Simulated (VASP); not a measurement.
# LaIn (Pm-3m) in VASP: single point with r2SCAN

Aim: the single point of LaIn with r2SCAN.

Program: VASP 6.6.1. These are calculated values, not measurements. Logs are shortened: lines on timing, memory, paths and dates and some standing lists are left out, and cuts for length are marked.

## 1. The cell of the first run

The structure is cubic, space group Pm-3m (No. 221). The conventional cell has a = 3.954 Å, b = 3.954 Å, c = 3.954 Å, α = 90.00°, β = 90.00°, γ = 90.00°. La (site symmetry m-3m) has 8 In at 3.42 Å and 6 La at 3.95 Å within 4.5 Å. Within 4.5 Å of In (site symmetry m-3m) lie 8 La at 3.42 Å and 6 In at 3.95 Å.

## 2. Single point, r2SCAN

POSCAR reads:

```
LaIn
1.0
    3.9540770000      0.0000000000      0.0000000000
    0.0000000000      3.9540770000      0.0000000000
    0.0000000000      0.0000000000      3.9540770000
La In
1 1
Direct
    0.5000000000      0.5000000000      0.5000000000
    0.0000000000      0.0000000000      0.0000000000
```

INCAR.step1 reads:

```
SYSTEM = LaIn
ALGO = Normal
EDIFF = 1E-4
ENCUT = 520
GGA = PE
ISMEAR = 1
LASPH = .TRUE.
LCHARG = .FALSE.
LREAL = .FALSE.
LWAVE = .TRUE.
NBANDS = 19
NELM = 80
PREC = Accurate
SIGMA = 0.1
```

INCAR.step2 reads:

```
SYSTEM = LaIn
ALGO = Normal
EDIFF = 1E-7
ENCUT = 520
ISIF = 2
ISMEAR = 1
ISTART = 1
LASPH = .TRUE.
LCHARG = .FALSE.
LMIXTAU = .TRUE.
LREAL = .FALSE.
LWAVE = .FALSE.
METAGGA = R2SCAN
NBANDS = 19
NELM = 80
PREC = Accurate
SIGMA = 0.1
```

KPOINTS reads:

```
k-points
0
G
  8 8 8
  0 0 0
```

Potentials or basis: VASP PAW PBE potentials, release 64 (La, In_d).

Started as:

```
> cat potpaw_PBE.64/La/POTCAR potpaw_PBE.64/In_d/POTCAR > POTCAR
> cp INCAR.step1 INCAR
> mpirun -np 1 vasp_std > vasp.out
> cp INCAR.step2 INCAR
> mpirun -np 1 vasp_std > vasp.out
```

OUTCAR:

```text
SYSTEM = LaIn
   EDIFF = 1E-7
   ENCUT = 520
   ISIF = 2
   ISMEAR = 1
   ISTART = 1
   LASPH = .TRUE.
   LREAL = .FALSE.
   METAGGA = R2SCAN
   NELM = 80
   PREC = Accurate

 ion  position               nearest neighbor table
   1  0.500  0.500  0.500-   2 3.42   2 3.42   2 3.42   2 3.42   2 3.42   2 3.42   2 3.42   2 3.42

   2  0.000  0.000  0.000-   1 3.42   1 3.42   1 3.42   1 3.42   1 3.42   1 3.42   1 3.42   1 3.42

  LATTYP: Found a simple cubic cell.
 ALAT       =     3.9540770000

  Lattice vectors:

 A1 = (   3.9540770000,   0.0000000000,   0.0000000000)
 A2 = (   0.0000000000,   3.9540770000,   0.0000000000)
 A3 = (   0.0000000000,   0.0000000000,   3.9540770000)

Analysis of symmetry for initial positions (statically):
=====================================================================
 Subroutine PRICEL returns:
 Original cell was already a primitive cell.

 Routine SETGRP: Setting up the symmetry group for a
 simple cubic supercell.

 Subroutine GETGRP returns: Found 48 space group operations
 (whereof 48 operations were pure point group operations)
 out of a pool of 48 trial point group operations.

The static configuration has the point symmetry O_h .

Analysis of symmetry for dynamics (positions and initial velocities):
=====================================================================
 Subroutine PRICEL returns:
 Original cell was already a primitive cell.

 Routine SETGRP: Setting up the symmetry group for a
 simple cubic supercell.

 Subroutine GETGRP returns: Found 48 space group operations
 (whereof 48 operations were pure point group operations)
 out of a pool of 48 trial point group operations.

The dynamic configuration has the point symmetry O_h .

 Subroutine INISYM returns: Found 48 space group operations
 (whereof 48 operations are pure point group operations),
 and found     1 'primitive' translations

----------------------------------------------------------------------------------------

                                     Primitive cell

  volume of cell :      61.8209

  direct lattice vectors                    reciprocal lattice vectors
     3.954077000  0.000000000  0.000000000     0.252903522  0.000000000  0.000000000
     0.000000000  3.954077000  0.000000000     0.000000000  0.252903522  0.000000000
     0.000000000  0.000000000  3.954077000     0.000000000  0.000000000  0.252903522

  length of vectors
     3.954077000  3.954077000  3.954077000     0.252903522  0.252903522  0.252903522

[... 79 lines left out ...]
   NELM   =     80;   NELMIN=  2; NELMDL=  0     # of ELM steps
   EDIFF  = 0.1E-06   stopping-criterion for ELM
   LREAL  =      F    real-space projection
   EDIFFG = 0.1E-05   stopping-criterion for IOM
   NSW    =      0    number of steps for IOM
   IBRION =     -1    ionic relax: 0-MD 1-quasi-New 2-CG
   NFREE  =      0    steps in history (QN), initial steepest desc. (CG)
   ISIF   =      2    stress and relaxation
   ISYM   =      2    0-nonsym 1-usesym 2-fastsym
   POTIM  = 0.5000    time-step for ionic-motion
   TEBEG  =    0.0;   TEEND  =   0.0 temperature during run
   PSTRESS=    0.0 pullay stress
   NELECT =      24.0000    total number of electrons
   NUPDOWN=      -1.0000    fix difference up-down
   EMIN   =  10.00;   EMAX   =-10.00  energy-range for DOS
   EFERMI =   0.00;   METHOD = LEGACY
   ISMEAR =     1;   SIGMA  =   0.10  broadening in eV -4-tet -1-fermi 0-gaus
   EFERMI_NEDOS =   21; number of points for ismear=-14 and -15
   IALGO  =     38    algorithm
   IMIX   =      4    mixing-type and parameters
     AMIX     =   0.40;   BMIX     =  1.00
     AMIX_MAG =   1.60;   BMIX_MAG =  1.00
  volume/ion in A,a.u.               =      30.91       208.59
  Fermi-wavevector in a.u.,A,eV,Ry     =   1.194263  2.256831 19.405514  1.426265
  Thomas-Fermi vector in A             =   2.330258
   LORBIT       =      0    0 simple, 1 ext, 2 COOP (PROOUT), +10 PAW based schemes
   METAGGA = R2SCAN    functional components
   LHFCALC =     F    Hartree Fock is set to
   AEXX    =    0.0000 exact exchange contribution
   IVDW    =     0    specifies the selected vdW correction
   LEPSILON=     F    determine dielectric tensor
   LRPA    =     F    only Hartree local field effects (RPA)
 non-spin polarized calculation
 Methfessel and Paxton  Order N= 1 SIGMA  =   0.10
  energy-cutoff  :      520.00
  volume of cell :       61.82
 maximum number of plane-waves:      1743
 NGX is ok and might be reduce to    30
   NGX = 15   NGY = 15   NGZ = 15

 number of electron      24.0000016 magnetization

 Free energy of the ion-electron system (eV)
  ---------------------------------------------------
  ext. energy  EPLUGINS =         0.00000000
  ---------------------------------------------------
  free energy    TOTEN  =       -53.61850025 eV

  energy without entropy =      -53.61709106  energy(sigma->0) =      -53.61803052

 E-fermi :   8.0081     XC(G=0): -10.6623

 val. band max:        7.9967162331   @ k =   0.3750   0.1250   0.0000
 cond. band min:       8.0082342388   @ k =   0.3750   0.0000   0.0000
 fundamental gap:      0.0115180058
 Fermi energy:         8.0080673947

 k-point     1 :       0.0000    0.0000    0.0000
  band No.  band energies     occupation
      1     -26.2583      2.00000
      2      -9.3278      2.00000
      3      -9.3278      2.00000
      4      -9.3278      2.00000
      5      -6.7702      2.00000
      6      -6.7702      2.00000
[... 505 lines left out ...]
      6      -6.7404      2.00000
[... 11 lines left out ...]
     18      10.1872      0.00000
     19      10.2800      0.00000

 [... further k-points ...]

------------------------ aborting loop because EDIFF is reached ----------------------------------------

  FORCE on cell =-STRESS in cart. coord.  units (eV):
  Direction    XX          YY          ZZ          XY          YZ          ZX
  --------------------------------------------------------------------------------------
  -------------------------------------------------------------------------------------
  Total       -0.0087388     -0.0087388     -0.0087388      0.0000000     -0.0000000      0.0000000
  in kB       -0.2264788     -0.2264788     -0.2264788      0.0000000     -0.0000000      0.0000000
  external PRESSURE =      -0.2264788 kB  Pullay stress =       0.0000000 kB

 VOLUME and BASIS-vectors are now :
 -----------------------------------------------------------------------------
  energy-cutoff  :      520.00
  volume of cell :       61.82
      direct lattice vectors                 reciprocal lattice vectors
     3.954077000  0.000000000  0.000000000     0.252903522  0.000000000  0.000000000
     0.000000000  3.954077000  0.000000000     0.000000000  0.252903522  0.000000000
     0.000000000  0.000000000  3.954077000     0.000000000  0.000000000  0.252903522

 POSITION                                       TOTAL-FORCE (eV/Angst)
 -----------------------------------------------------------------------------------
      1.97704      1.97704      1.97704         0.000000      0.000000      0.000000
      0.00000      0.00000      0.00000         0.000000      0.000000      0.000000
 -----------------------------------------------------------------------------------
    total drift:                               -0.000000      0.000000     -0.000000

  FREE ENERGIE OF THE ION-ELECTRON SYSTEM (eV)
  ---------------------------------------------------
  free  energy   TOTEN  =       -53.6185002490 eV

  energy  without entropy=      -53.6170910613  energy(sigma->0) =      -53.61803052
```

It took 1.9 min on 1 thread of Intel Xeon Platinum 8375C at 2.90GHz (Ice Lake), shared host; peak memory 0.21 GiB.

Results:

- Free energy: -53.6185 eV
- Pressure: 0.0 GPa
- Band gap on the k mesh: zero (band 12 reaches 8.23 eV, above the bottom of band 13 at 5.34 eV)

Caveat: the PAW data sets were made with another functional, which shifts forces and pressure a little; spin-orbit coupling is left out, which moves the levels of the heavy elements.
